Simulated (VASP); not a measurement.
# SrNi2As2: the relaxed cell at several levels of theory

Which functional gives which lattice for SrNi2As2? The starting structure is a computed structure from the Materials Project. The first relaxation on each setting starts from this cell expanded by 3 % in volume.

Program: VASP 6.6.1. Level of theory: Kohn-Sham DFT with plane waves and PAW; PBEsol, LDA, PBE, PBEsol + D3(BJ), r2SCAN, r2SCAN + rVV10 and vdW-DF-cx. Results are calculated unless marked as measured.

## Step 1: The starting structure

The structure is tetragonal, space group I4/mmm (No. 139). Conventional cell: a = 4.073 Å, b = 4.073 Å, c = 10.991 Å, α = 90.00°, β = 90.00°, γ = 90.00°. Nearest to Sr lie 10 As at 3.29 to 3.90 Å and 8 Ni at 3.42 Å. Nearest to As lie 4 Ni at 2.34 Å and 5 As at 3.19 to 3.69 Å and 5 Sr at 3.29 to 3.90 Å. Nearest to Ni lie 4 As at 2.34 Å and 4 Ni at 2.88 Å and 4 Sr at 3.42 Å. Farther neighbours are not listed.

## Step 2: Relaxation with PBEsol

PBEsol restores the gradient expansion of exchange and is tuned for the cells of solids. This run starts from the cell of an earlier relaxation, which isn't shown; the restart sets up the plane waves anew.

File INCAR:

```
SYSTEM = SrNi2As2
PREC = Accurate
ENCUT = 450
EDIFF = 1E-06
NELM = 100
ISMEAR = 1
SIGMA = 0.15
LREAL = .FALSE.
ALGO = Normal
GGA = PS
NBANDS = 30
ISPIN = 2
MAGMOM = 0 0 0 1 1
LASPH = .TRUE.
LMAXMIX = 4
LORBIT = 11
LWAVE = .FALSE.
LCHARG = .FALSE.
KPAR = 16
IBRION = 2
NSW = 50
ISIF = 3
EDIFFG = -0.006
```

File POSCAR:

```
SrNi2As2
1.0
    0.0000000000     -4.1161083355      0.0000000000
   -4.1161083355      0.0000000000      0.0000000000
    2.0580541678     -2.0580541678     -5.0710584463
Sr As Ni
1 2 2
Direct
    0.0000000000      0.0000000000      0.0000000000
    0.3620620981      0.6379379019      0.2758758038
    0.6379379019      0.3620620981      0.7241241962
    0.2500000000      0.2500000000      0.5000000000
    0.7500000000      0.7500000000      0.5000000000
```

File KPOINTS:

```
Automatic mesh
0
Gamma
8 8 8
0 0 0
```

The projector-augmented-wave data sets are Sr_sv, As and Ni (PBE family, release 64).

Started as:

```sh
> mpirun -np 16 vasp_std
```

Log:

```text
[banner, memory and clock lines left out]
running   16 mpi-ranks, on    1 nodes
 distrk:  each k-point on    1 cores,   16 groups
 distr:  one band on    1 cores,    1 groups

 POSCAR found type information on POSCAR SrAsNi
 POSCAR found :  3 types and       5 ions
|                                                                             |
|           W    W    AA    RRRRR   N    N  II  N    N   GGGG   !!!           |
|           W    W   A  A   R    R  NN   N  II  NN   N  G    G  !!!           |
|           W    W  A    A  R    R  N N  N  II  N N  N  G       !!!           |
|           W WW W  AAAAAA  RRRRR   N  N N  II  N  N N  G  GGG   !            |
|           WW  WW  A    A  R   R   N   NN  II  N   NN  G    G                |
|           W    W  A    A  R    R  N    N  II  N    N   GGGG   !!!           |
|                                                                             |
|     For optimal performance we recommend to set                             |
|       NCORE = 2 up to number-of-cores-per-socket                            |
|     NCORE specifies how many cores store one orbital (NPAR=cpu/NCORE).      |
|     This setting can greatly improve the performance of VASP for DFT.       |
|     The default, NCORE=1 might be grossly inefficient on modern             |
|     multi-core architectures or massively parallel machines. Do your        |
|     Unfortunately you need to use the default for GW and RPA                |
|     calculations (for HF NCORE is supported but not extensively tested      |
|     yet).                                                                   |
|                                                                             |

|                                                                             |
|               ----> ADVICE to this user running VASP <----                  |
|                                                                             |
|     You enforced a specific xc type in the INCAR file but a different       |
|     [... a line on the potential file left out ...]
|     I HOPE YOU KNOW WHAT YOU ARE DOING!                                     |
|                                                                             |

 LDA part: xc-table for (Slater+PW92), standard interpolation
 POSCAR, INCAR and KPOINTS ok, starting setup
 FFT: planning ... GRIDC
 FFT: planning ... GRID_SOFT
 FFT: planning ... GRID
 WAVECAR not read
 entering main loop
       N       E                     dE             d eps       ncg     rms          rms(c)
DAV:   1     0.265517494471E+03    0.26552E+03   -0.16416E+04  7080   0.129E+03
DAV:   2    -0.955914201793E+01   -0.27508E+03   -0.26220E+03  7254   0.305E+02
DAV:   3    -0.297856733081E+02   -0.20227E+02   -0.19652E+02  8464   0.927E+01
DAV:   4    -0.305762310814E+02   -0.79056E+00   -0.78301E+00 11498   0.155E+01
DAV:   5    -0.305921436148E+02   -0.15913E-01   -0.15905E-01  8734   0.183E+00    0.321E+01
DAV:   6    -0.395547538714E+02   -0.89626E+01   -0.84534E+01  8852   0.124E+02    0.340E+01
DAV:   7    -0.278450559531E+02    0.11710E+02   -0.27720E+01  8806   0.837E+01    0.917E+00
DAV:   8    -0.281188795514E+02   -0.27382E+00   -0.55274E+00 10758   0.245E+01    0.794E+00
DAV:   9    -0.278355934803E+02    0.28329E+00   -0.12810E+00  9420   0.141E+01    0.271E+00
DAV:  10    -0.278545791029E+02   -0.18986E-01   -0.51276E-02  9336   0.166E+00    0.176E+00
DAV:  11    -0.278585664038E+02   -0.39873E-02   -0.61905E-03 10672   0.746E-01    0.115E+00
DAV:  12    -0.278600900236E+02   -0.15236E-02   -0.15383E-03 10962   0.376E-01    0.545E-01
DAV:  13    -0.278599691860E+02    0.12084E-03   -0.35728E-04  9942   0.194E-01    0.286E-01
DAV:  14    -0.278597424938E+02    0.22669E-03   -0.46718E-04  9682   0.284E-01    0.692E-02
DAV:  15    -0.278597417557E+02    0.73810E-06   -0.95872E-05 11070   0.634E-02    0.393E-02
DAV:  16    -0.278597422494E+02   -0.49364E-06   -0.47672E-06  8864   0.155E-02
   1 F= -.27859742E+02 E0= -.27861038E+02  d E =-.278597E+02  mag=    -0.0025
[... from here on, the cycles between the ionic steps are left out ...]
   2 F= -.27859747E+02 E0= -.27861040E+02  d E =-.435267E-05  mag=     0.0000
   3 F= -.27859509E+02 E0= -.27860792E+02  d E =0.232839E-03  mag=    -0.0000
   4 F= -.27859735E+02 E0= -.27861027E+02  d E =0.710987E-05  mag=     0.0000
   5 F= -.27859743E+02 E0= -.27861035E+02  d E =-.991458E-06  mag=     0.0000
   6 F= -.27859746E+02 E0= -.27861038E+02  d E =-.349522E-05  mag=     0.0000
   7 F= -.27859746E+02 E0= -.27861039E+02  d E =-.417234E-05  mag=     0.0000
   8 F= -.27859753E+02 E0= -.27861047E+02  d E =-.629348E-05  mag=    -0.0000
   9 F= -.27859532E+02 E0= -.27860830E+02  d E =0.214638E-03  mag=     0.0000
  10 F= -.27859742E+02 E0= -.27861038E+02  d E =0.395197E-05  mag=     0.0000
  11 F= -.27859751E+02 E0= -.27861045E+02  d E =-.461968E-05  mag=     0.0000
  12 F= -.27859752E+02 E0= -.27861046E+02  d E =-.544648E-05  mag=    -0.0000
  13 F= -.27859755E+02 E0= -.27861048E+02  d E =-.356248E-05  mag=     0.0000
  14 F= -.27859665E+02 E0= -.27860953E+02  d E =0.869915E-04  mag=     0.0000
  15 F= -.27859688E+02 E0= -.27860976E+02  d E =0.636334E-04  mag=     0.0000
  16 F= -.27859749E+02 E0= -.27861040E+02  d E =0.328207E-05  mag=     0.0000
  17 F= -.27859753E+02 E0= -.27861045E+02  d E =-.122876E-05  mag=     0.0000
  18 F= -.27859755E+02 E0= -.27861047E+02  d E =-.316791E-05  mag=     0.0000
 curvature:  -0.03 expect dE=-0.137E-05 dE for cont linesearch -0.116E-05
 ZBRENT: interpolating
 opt :   0.8256  next Energy=   -27.859756 (dE=-0.407E-05)
 bond charge predicted
       N       E                     dE             d eps       ncg     rms          rms(c)
DAV:   1    -0.278597571928E+02   -0.17655E-05   -0.12792E-05  7602   0.413E-02    0.130E-02
DAV:   2    -0.278597601882E+02   -0.29955E-05   -0.29226E-05  8116   0.800E-02    0.186E-02
DAV:   3    -0.278597555917E+02    0.45965E-05   -0.13850E-05  7448   0.573E-02    0.263E-03
DAV:   4    -0.278597554853E+02    0.10641E-06   -0.45670E-07  3612   0.397E-03
  19 F= -.27859755E+02 E0= -.27861048E+02  d E =-.361712E-05  mag=     0.0000
 curvature:  -0.02 expect dE=-0.344E-06 dE for cont linesearch -0.248E-06
 trial: gam= 0.00000 g(F)=  0.902E-06 g(S)=  0.152E-04 ort =-0.148E-04 (trialstep = 0.770E+00)
 search vector abs. value=  0.161E-04
 reached required accuracy - stopping structural energy minimisation
```

Wall time 2.7 min (16 MPI ranks of Intel Xeon 6975P-C (Granite Rapids), shared host); peak memory 6.3 GiB.

The logs omit lines about the potential files and the build; timing stands in the text.

From OUTCAR (step 2):

```text
ion  position               nearest neighbor table
   1  0.000  0.000  0.000-   3 3.23   2 3.23   2 3.23   3 3.23   3 3.23   2 3.23   3 3.23   2 3.23
                             4 3.27   5 3.27   5 3.27   4 3.27   5 3.27   4 3.27   5 3.27   4 3.27
   2  0.362  0.638  0.276-   4 2.35   5 2.35   5 2.35   4 2.35   3 2.80   1 3.23   1 3.23   1 3.23
                             1 3.23   1 3.67
   3  0.638  0.362  0.724-   4 2.35   5 2.35   5 2.35   4 2.35   2 2.80   1 3.23   1 3.23   1 3.23
                             1 3.23   1 3.67
   4  0.250  0.250  0.500-   2 2.35   3 2.35   2 2.35   3 2.35   5 2.91   5 2.91   5 2.91   5 2.91
                             1 3.27   1 3.27   1 3.27   1 3.27
   5  0.750  0.750  0.500-   2 2.35   3 2.35   2 2.35   3 2.35   4 2.91   4 2.91   4 2.91   4 2.91
                             1 3.27   1 3.27   1 3.27   1 3.27

  LATTYP: Found a body centered tetragonal cell.
 ALAT       =     4.1161083355
 C/A-ratio  =     2.4640063055

 Subroutine GETGRP returns: Found 16 space group operations
 (whereof 16 operations were pure point group operations)

The static configuration has the point symmetry D_4h.

 Found     59 irreducible k-points:

   k-points           NKPTS =     59   k-points in BZ     NKDIM =     59   number of bands    NBANDS=     30

   dimension x,y,z NGX =    28 NGY =   28 NGZ =   40
   dimension x,y,z NGXF=    56 NGYF=   56 NGZF=   80

   ENCUT  =  450.0 eV  33.07 Ry    5.75 a.u.   7.12  7.12 10.11*2*pi/ulx,y,z

   NELECT =      40.0000    total number of electrons

 k-points in reciprocal lattice and weights: Automatic mesh
   0.00000000  0.00000000  0.00000000       0.002
   0.12500000  0.00000000  0.00000000       0.016
   0.25000000  0.00000000  0.00000000       0.016
   0.37500000  0.00000000  0.00000000       0.016
   0.50000000  0.00000000  0.00000000       0.008
   0.12500000  0.12500000  0.00000000       0.008
   0.25000000  0.12500000  0.00000000       0.031
   0.37500000  0.12500000  0.00000000       0.031
   0.50000000  0.12500000  0.00000000       0.031
[...]
-0.12500000  0.12500000  0.37500000       0.008
   0.00000000  0.00000000  0.50000000       0.002

 average (electrostatic) potential at core
       1 -34.0049       2 -48.1892       3 -48.1892       4 -84.6284       5 -84.6284

 E-fermi :   6.4740

 spin component 1
 k-point     1 :       0.0000    0.0000    0.0000
  band No.  band energies     occupation
    ...
     15       4.9249      1.00000
     16       4.9956      1.00000
     17       5.1274      1.00000
     18       5.1274      1.00000
     19       5.5869      1.00000
     20       7.0276     -0.00000
     21       7.5096     -0.00000
     22       7.5096     -0.00000
     23       9.3687     -0.00000
     24       9.4208     -0.00000
    ...

 k-point     2 :       0.1250    0.0000    0.0000
  band No.  band energies     occupation
    ...
     15       4.9227      1.00000
     16       4.9312      1.00000
     17       5.0295      1.00000
     18       5.0481      1.00000
     19       5.7464      1.00000
     20       6.5188      0.25960
     21       7.3496     -0.00000
     22       7.9570     -0.00000
     23       9.3023     -0.00000
     24       9.9754      0.00000
    ...

 k-point     3 :       0.2500    0.0000    0.0000
  band No.  band energies     occupation
    ...
     16       4.8399      1.00000
     17       4.8433      1.00000
     18       5.0400      1.00000
     19       6.0765      1.00058
     20       6.1887      1.01083
     21       7.1131     -0.00000
     22       8.5289     -0.00000
     23       9.0786     -0.00000
     24      10.2609      0.00000
     25      11.4278      0.00000
    ...

 k-point     4 :       0.3750    0.0000    0.0000
  band No.  band energies     occupation
    ...
     16       4.6131      1.00000
     17       4.7761      1.00000
     18       5.0867      1.00000
     19       6.2838      1.03519
     20       6.3821      0.92554
     21       7.2079     -0.00000
     22       8.2320     -0.00000
     23       9.2240     -0.00000
     24       9.4810      0.00000
     25      10.5272      0.00000
    ...

 k-point     5 :       0.5000    0.0000    0.0000
  band No.  band energies     occupation
    ...
     15       4.4173      1.00000
     16       4.4663      1.00000
     17       4.7564      1.00000
     18       5.0976      1.00000
     19       6.2960      1.03522
     20       6.9519     -0.00003
     21       7.3748     -0.00000
     22       7.4354     -0.00000
     23       8.9887     -0.00000
     24       9.7634      0.00000
    ...

 k-point     6 :       0.1250    0.1250    0.0000
  band No.  band energies     occupation
    ...
     16       4.8992      1.00000
     17       4.9284      1.00000
     18       5.0331      1.00000
     19       5.7436      1.00000
     20       6.3603      0.97863
     21       6.7859     -0.00613
     22       8.7175     -0.00000
     23       9.4958      0.00000
     24      10.0966      0.00000
     25      10.4621      0.00000
    ...

  Total        0.0268746      0.0268746      0.0114029      0.0000000      0.0000000     -0.0000000
  in kB        0.5015095      0.5015095      0.2127908      0.0000000      0.0000000     -0.0000000
  external PRESSURE =       0.4052700 kB  Pullay stress =       0.0000000 kB

  energy-cutoff  :      450.00
  volume of cell :       85.86
      direct lattice vectors                 reciprocal lattice vectors
     0.000000000 -4.116033762  0.000000000    -0.000000000 -0.242952332  0.098662919
    -4.116033762  0.000000000 -0.000000000    -0.242952332 -0.000000000 -0.098662919
     2.058016881 -2.058016881 -5.067760052     0.000000000 -0.000000000 -0.197325838

 POSITION                                       TOTAL-FORCE (eV/Angst)
 -----------------------------------------------------------------------------------
     -0.00000     -0.00000     -0.00000         0.000000     -0.000000      0.000000
     -2.05802     -2.05802     -1.39810        -0.000000      0.000000      0.003058
      0.00000     -4.11603     -3.66966         0.000000     -0.000000     -0.003058
      0.00000     -2.05802     -2.53388         0.000000      0.000000      0.000000
     -2.05802     -4.11603     -2.53388        -0.000000     -0.000000     -0.000000
 -----------------------------------------------------------------------------------
    total drift:                               -0.000000     -0.000000      0.000000

  FREE ENERGIE OF THE ION-ELECTRON SYSTEM (eV)
  ---------------------------------------------------
  free  energy   TOTEN  =       -27.8597554853 eV

  energy  without entropy=      -27.8636326480  energy(sigma->0) =      -27.86104787

 reached required accuracy - stopping structural energy minimisation

 total charge
# of ion       s       p       d       tot
------------------------------------------
    1        2.011   5.756   0.284   8.050
    2        1.214   1.523   0.078   2.815
    3        1.214   1.523   0.078   2.815
    4        0.448   0.481   8.478   9.407
    5        0.448   0.481   8.478   9.407
--------------------------------------------------
tot          5.335   9.765  17.395  32.495

 magnetization (x)
# of ion       s       p       d       tot
------------------------------------------
    1       -0.000   0.000   0.000   0.000
    2        0.000  -0.000   0.000   0.000
    3        0.000  -0.000   0.000   0.000
    4        0.000  -0.000  -0.000  -0.000
    5        0.000  -0.000  -0.000  -0.000
--------------------------------------------------
tot          0.000  -0.000  -0.000  -0.000

[... 1 further part left out ...]
```

CONTCAR:

```
SrNi2As2
   1.00000000000000
     0.0000000000000000   -4.1160337618905922    0.0000000000000264
    -4.1160337618905922    0.0000000000000000   -0.0000000000000264
     2.0580168809952624   -2.0580168809952624   -5.0677600518834236
  Sr              As              Ni
     1     2     2
Direct
     0.0000000000000000    0.0000000000000000    0.0000000000000000
     0.3620588856820638    0.6379411143179363    0.2758822286358655
     0.6379411143179363    0.3620588856820638    0.7241177713641347
     0.2500000000000000    0.2500000000000000    0.5000000000000000
     0.7500000000000000    0.7500000000000000    0.5000000000000000
```

Logs of long relaxations may skip ionic steps without a mark.

The moments of the start collapse, so the state is non-magnetic; other starts or orders were not tried. The PAW data sets were made with PBE, which is usual practice but a small mismatch for other functionals. The run keeps the 16 symmetry operations of its start, so it cannot find a distortion of lower symmetry.

With PBEsol the relaxed cell holds 17.171 Å³ an atom, -5.84 % against the starting cell, with a = 4.116 Å and c = 10.136 Å.

(Continued in part 2 of 3.)

[Lines on the potential files, build, host, timing and source positions are cut from VASP's logs without a mark.]

[Logs are printed without paths, hosts, clocks, repeated set-up lines and the standing remarks that a program may print on its own settings, such as how far it seeks lower states.]

[Hosts, paths, dates, database ids (printed as entryN), source tags and the programs' standing remarks are cut or masked in the printed files.]
